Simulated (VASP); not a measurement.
# ZrIn3 (I4/mmm) in VASP: further runs

One crystal, ZrIn3, is run at these levels: PBE; tasks: single point.

Program: VASP 6.6.1. These are calculated values, not measurements. Logs are shortened: lines on timing, memory, paths and dates and some standing lists are left out, and cuts for length are marked.

### Step 1. Starting point

It takes space group I4/mmm (No. 139, tetragonal). The conventional cell has a = 4.263 Å, b = 4.263 Å, c = 9.870 Å, α = 90.00°, β = 90.00°, γ = 90.00°. In (site symmetry 4/mmm) is surrounded by 4 Zr at 3.01 Å and 8 In at 3.26 Å. In (site symmetry -4m2) is surrounded by 8 In at 3.01 to 3.26 Å and 4 Zr at 3.26 Å. Zr (site symmetry 4/mmm) is surrounded by 12 In at 3.01 to 3.26 Å.

The cell comes from a database or a generator and needn't be the stable form of this composition.

### Step 2. Single point, PBE

File INCAR:

```
SYSTEM = ZrIn3
PREC = Accurate
ENCUT = 900
EDIFF = 1E-8
ISMEAR = 0
SIGMA = 0.05
LREAL = .False.
LASPH = .True.
NELM = 100
ALGO = Normal
ISIF = 2
LWAVE = .False.
LCHARG = .False.
GGA = PE
ADDGRID = .False.
```

File KPOINTS:

```
regular mesh
0
Gamma
  9 9 9
  0 0 0
```

File POSCAR:

```
ZrIn3
1.0
   -2.1315156524      2.1315156524      4.9351089077
    2.1315156524     -2.1315156524      4.9351089077
    2.1315156524      2.1315156524     -4.9351089077
In Zr
3 1
Direct
    0.5000000000      0.5000000000      0.0000000000
    0.7500000000      0.2500000000      0.5000000000
    0.2500000000      0.7500000000      0.5000000000
    0.0000000000      0.0000000000      0.0000000000
```

Potentials or basis: VASP PAW PBE potentials, release 64 (In, Zr_sv).

Run with:

```bash
$ cat potpaw_PBE.64/In/POTCAR potpaw_PBE.64/Zr_sv/POTCAR > POTCAR
$ mpirun -np 1 vasp_std > vasp.out
```

OUTCAR:

```text
SYSTEM = ZrIn3
   PREC = Accurate
   ENCUT = 900
   EDIFF = 1E-8
   ISMEAR = 0
   LREAL = .False.
   LASPH = .True.
   NELM = 100
   ISIF = 2
   GGA = PE

 ion  position               nearest neighbor table
   1  0.500  0.500  0.000-   4 3.01   4 3.01   4 3.01   4 3.01   3 3.26   2 3.26   3 3.26   2 3.26
                             3 3.26   3 3.26   2 3.26   2 3.26
   2  0.750  0.250  0.500-   3 3.01   3 3.01   3 3.01   3 3.01   4 3.26   1 3.26   4 3.26   4 3.26
                             1 3.26   1 3.26   4 3.26   1 3.26
   3  0.250  0.750  0.500-   2 3.01   2 3.01   2 3.01   2 3.01   4 3.26   1 3.26   4 3.26   1 3.26
                             4 3.26   4 3.26   1 3.26   1 3.26
   4  0.000  0.000  0.000-   1 3.01   1 3.01   1 3.01   1 3.01   3 3.26   2 3.26   3 3.26   3 3.26
                             2 3.26   2 3.26   3 3.26   2 3.26

  LATTYP: Found a body centered tetragonal cell.
 ALAT       =     4.2630313048
 C/A-ratio  =     2.3153050282

  Lattice vectors:

 A1 = (  -2.1315156524,   2.1315156524,   4.9351089077)
 A2 = (   2.1315156524,  -2.1315156524,   4.9351089077)
 A3 = (   2.1315156524,   2.1315156524,  -4.9351089077)

Analysis of symmetry for initial positions (statically):
=====================================================================
 Subroutine PRICEL returns:
 Original cell was already a primitive cell.

 Routine SETGRP: Setting up the symmetry group for a
 body centered tetragonal supercell.

 Subroutine GETGRP returns: Found 16 space group operations
 (whereof 16 operations were pure point group operations)
 out of a pool of 16 trial point group operations.

The static configuration has the point symmetry D_4h.

Analysis of symmetry for dynamics (positions and initial velocities):
=====================================================================
 Subroutine PRICEL returns:
 Original cell was already a primitive cell.

 Routine SETGRP: Setting up the symmetry group for a
 body centered tetragonal supercell.

 Subroutine GETGRP returns: Found 16 space group operations
 (whereof 16 operations were pure point group operations)
 out of a pool of 16 trial point group operations.

The dynamic configuration has the point symmetry D_4h.

 Subroutine INISYM returns: Found 16 space group operations
 (whereof 16 operations are pure point group operations),
 and found     1 'primitive' translations

----------------------------------------------------------------------------------------

                                     Primitive cell

  volume of cell :      89.6879

  direct lattice vectors                    reciprocal lattice vectors
[... 108 lines left out ...]
   IALGO  =     38    algorithm
   IMIX   =      4    mixing-type and parameters
     AMIX     =   0.40;   BMIX     =  1.00
     AMIX_MAG =   1.60;   BMIX_MAG =  1.00
  volume/ion in A,a.u.               =      22.42       151.31
  Fermi-wavevector in a.u.,A,eV,Ry     =   1.009028  1.906787 13.852609  1.018138
  Thomas-Fermi vector in A             =   2.141931
   LORBIT       =      0    0 simple, 1 ext, 2 COOP (PROOUT), +10 PAW based schemes
   GGA     = PE    functional components
   LHFCALC =     F    Hartree Fock is set to
   AEXX    =    0.0000 exact exchange contribution
   IVDW    =     0    specifies the selected vdW correction
   LEPSILON=     F    determine dielectric tensor
   LRPA    =     F    only Hartree local field effects (RPA)
 non-spin polarized calculation
 Gauss-broadening in eV      SIGMA  =   0.05
  energy-cutoff  :      900.00
  volume of cell :       89.69
 maximum number of plane-waves:      5529
 NGX is ok and might be reduce to    60
   NGX = 29   NGY = 29   NGZ = 29

 number of electron      21.0000000 magnetization

 Free energy of the ion-electron system (eV)
  ---------------------------------------------------
  ext. energy  EPLUGINS =         0.00000000
  ---------------------------------------------------
  free energy    TOTEN  =       -17.06209090 eV

  energy without entropy =      -17.06008258  energy(sigma->0) =      -17.06108674

 E-fermi :   7.0092     XC(G=0): -10.6530

 val. band max:        7.0083779075   @ k =  -0.3333  -0.4444   0.2222
 cond. band min:       7.0205492838   @ k =  -0.3333  -0.4444   0.3333
 fundamental gap:      0.0121713763
 Fermi energy:         7.0091763361

 k-point     1 :       0.0000    0.0000    0.0000
  band No.  band energies     occupation
      1     -42.0567      2.00000
      2     -20.1259      2.00000
      3     -20.1259      2.00000
      4     -20.0548      2.00000
      5      -2.6214      2.00000
      6       3.3299      2.00000
      7       4.4387      2.00000
      8       5.8231      2.00000
      9       5.8231      2.00000
     10       5.8702      2.00000
     11       7.0919      0.01935
     12       8.4229      0.00000
     13       8.9666      0.00000
     14       8.9666      0.00000
[... 377 lines left out ...]
      1     -42.0532      2.00000
      2     -20.1556      2.00000
      3     -20.1548      2.00000
      4     -20.0477      2.00000
      5       1.0884      2.00000
      6       1.8605      2.00000
      7       1.9962      2.00000
      8       4.0721      2.00000
      9       4.3089      2.00000
     10       5.2388      2.00000
     11       5.9534      2.00000
     12       8.7847      0.00000
     13       9.1685      0.00000
     14       9.4918      0.00000

 [... further k-points ...]

------------------------ aborting loop because EDIFF is reached ----------------------------------------

  FORCE on cell =-STRESS in cart. coord.  units (eV):
  Direction    XX          YY          ZZ          XY          YZ          ZX
  --------------------------------------------------------------------------------------
  -------------------------------------------------------------------------------------
  Total        1.0985939      1.0985939      1.1272511      0.0000000      0.0000000      0.0000000
  in kB       19.6251943     19.6251943     20.1371254      0.0000000      0.0000000      0.0000000
  external PRESSURE =      19.7958380 kB  Pullay stress =       0.0000000 kB

 VOLUME and BASIS-vectors are now :
 -----------------------------------------------------------------------------
  energy-cutoff  :      900.00
  volume of cell :       89.69
      direct lattice vectors                 reciprocal lattice vectors
    -2.131515652  2.131515652  4.935108908     0.000000000  0.234574867  0.101314887
     2.131515652 -2.131515652  4.935108908     0.234574867  0.000000000  0.101314887
     2.131515652  2.131515652 -4.935108908     0.234574867  0.234574867  0.000000000

 POSITION                                       TOTAL-FORCE (eV/Angst)
 -----------------------------------------------------------------------------------
      0.00000      0.00000      4.93511         0.000000     -0.000000     -0.000000
      0.00000      2.13152      2.46755        -0.000000      0.000000      0.000000
      2.13152      0.00000      2.46755        -0.000000     -0.000000      0.000000
      0.00000      0.00000      0.00000         0.000000     -0.000000     -0.000000
 -----------------------------------------------------------------------------------
    total drift:                               -0.000000      0.000000     -0.000000

  FREE ENERGIE OF THE ION-ELECTRON SYSTEM (eV)
  ---------------------------------------------------
  free  energy   TOTEN  =       -17.0620909011 eV

  energy  without entropy=      -17.0600825779  energy(sigma->0) =      -17.06108674
```

OSZICAR:

```text
N       E                     dE             d eps       ncg     rms          rms(c)
DAV:   1     0.187466507745E+03    0.18747E+03   -0.11874E+04  2100   0.196E+03
DAV:   2    -0.514711439178E+01   -0.19261E+03   -0.18997E+03  2582   0.332E+02
DAV:   3    -0.169702892348E+02   -0.11823E+02   -0.11630E+02  3312   0.739E+01
DAV:   4    -0.178148205285E+02   -0.84453E+00   -0.84297E+00  3414   0.152E+01
DAV:   5    -0.178232748059E+02   -0.84543E-02   -0.84535E-02  3042   0.180E+00    0.112E+01
DAV:   6    -0.171909192621E+02    0.63236E+00   -0.30124E+00  2682   0.944E+00    0.484E+00
DAV:   7    -0.170993721538E+02    0.91547E-01   -0.16903E-01  2654   0.244E+00    0.228E+00
DAV:   8    -0.170630178868E+02    0.36354E-01   -0.44078E-02  2602   0.139E+00    0.389E-01
DAV:   9    -0.170622966470E+02    0.72124E-03   -0.50394E-03  3192   0.427E-01    0.187E-01
DAV:  10    -0.170620968201E+02    0.19983E-03   -0.10221E-03  2760   0.219E-01    0.715E-02
DAV:  11    -0.170620917800E+02    0.50402E-05   -0.61399E-05  2626   0.551E-02    0.224E-02
DAV:  12    -0.170620914174E+02    0.36260E-06   -0.82484E-06  3092   0.205E-02    0.327E-03
DAV:  13    -0.170620910940E+02    0.32339E-06   -0.17180E-06  2732   0.672E-03    0.215E-03
DAV:  14    -0.170620909483E+02    0.14565E-06   -0.45362E-07  2736   0.412E-03    0.438E-04
DAV:  15    -0.170620908738E+02    0.74578E-07   -0.21709E-08  1906   0.111E-03    0.175E-04
DAV:  16    -0.170620908966E+02   -0.22853E-07   -0.22727E-09  1506   0.399E-04    0.630E-05
DAV:  17    -0.170620909011E+02   -0.44347E-08   -0.87295E-10  1368   0.206E-04
   1 F= -.17062091E+02 E0= -.17061087E+02  d E =-.200832E-02
```

It took 4.8 min on 1 thread of Intel Xeon Platinum 8488C (Sapphire Rapids), shared host; peak memory 0.66 GiB.

Results:

```
Free energy            : -17.0621 eV
Pressure               : 2.0 GPa
Band gap on the k mesh : none (metal or under the smearing width)
```

Levels at points of the mesh, in eV from the Fermi level:
| k point | band 8 | band 9 | band 10 | band 11 | band 12 | band 13 |
| --- | --- | --- | --- | --- | --- | --- |
| (0.00, 0.00, 0.00) | -1.19 | -1.19 | -1.14 | 0.08 | 1.41 | 1.96 |

### Step 3. Single point, PBE

INCAR, as its differences from that of step 2:

```diff
@@ -2,6 +2,6 @@
 PREC = Accurate
-ENCUT = 900
-EDIFF = 1E-8
+ENCUT = 200
+EDIFF = 1E-6
 ISMEAR = 0
-SIGMA = 0.05
+SIGMA = 0.2
 LREAL = .False.
```

File KPOINTS:

```
regular mesh
0
Gamma
  2 2 2
  0 0 0
```

POSCAR is that of step 2.

Potentials or basis: VASP PAW PBE potentials, release 64 (In, Zr_sv).

Run with:

```bash
$ cat potpaw_PBE.64/In/POTCAR potpaw_PBE.64/Zr_sv/POTCAR > POTCAR
$ mpirun -np 1 vasp_std > vasp.out
```

It took 5 s on 1 thread of Intel Xeon Platinum 8488C (Sapphire Rapids), shared host; peak memory 0.14 GiB.

The run converged, but a check on its numbers failed (symmetry, net force, bounds or a known fault of this set-up), so they aren't taken as properties of the crystal.

Caveat: the k mesh is coarse (spacing up to 1.04 Å⁻¹), so the values aren't converged; the cutoff lies under the usual one of these potentials, so the numbers hold a large basis-set error.

### Step 4. Single point, PBE

INCAR, as its differences from that of step 3:

```diff
@@ -2,3 +2,3 @@
 PREC = Accurate
-ENCUT = 200
+ENCUT = 250
 EDIFF = 1E-6
```

KPOINTS is that of step 3.

POSCAR is that of step 3.

Run with:

```bash
$ cat potpaw_PBE.64/In/POTCAR potpaw_PBE.64/Zr_sv/POTCAR > POTCAR
$ mpirun -np 1 vasp_std > vasp.out
```

Wall time 5.3 s (1 thread of Intel Xeon Platinum 8488C (Sapphire Rapids), shared host); peak memory 0.15 GiB.

These settings aren't checked as converged: the numbers below hold their error.

Results:

* Free energy: -17.0682 eV
* Band gap on the k mesh: none (metal or under the smearing width)

Caveat: the k mesh is coarse (spacing up to 1.04 Å⁻¹), so the values aren't converged; the cutoff is under 1.25 times the usual one of these potentials, so pressure, stress and relaxed cells hold a basis-set (Pulay) error.

### Step 5. Single point, PBE

INCAR, as its differences from that of step 4:

```diff
@@ -2,3 +2,3 @@
 PREC = Accurate
-ENCUT = 250
+ENCUT = 350
 EDIFF = 1E-6
```

KPOINTS is that of step 4.

POSCAR is that of step 4.

Run with:

```bash
$ cat potpaw_PBE.64/In/POTCAR potpaw_PBE.64/Zr_sv/POTCAR > POTCAR
$ mpirun -np 1 vasp_std > vasp.out
```

It took 6.6 s on 1 thread of Intel Xeon Platinum 8488C (Sapphire Rapids), shared host; peak memory 0.19 GiB.

These settings aren't checked as converged: the numbers below hold their error.

Results:

* Free energy: -17.0638 eV
* Pressure: 2.6 GPa
* Band gap on the k mesh: none (metal or under the smearing width)

Caveat: the k mesh is coarse (spacing up to 1.04 Å⁻¹), so the values aren't converged.
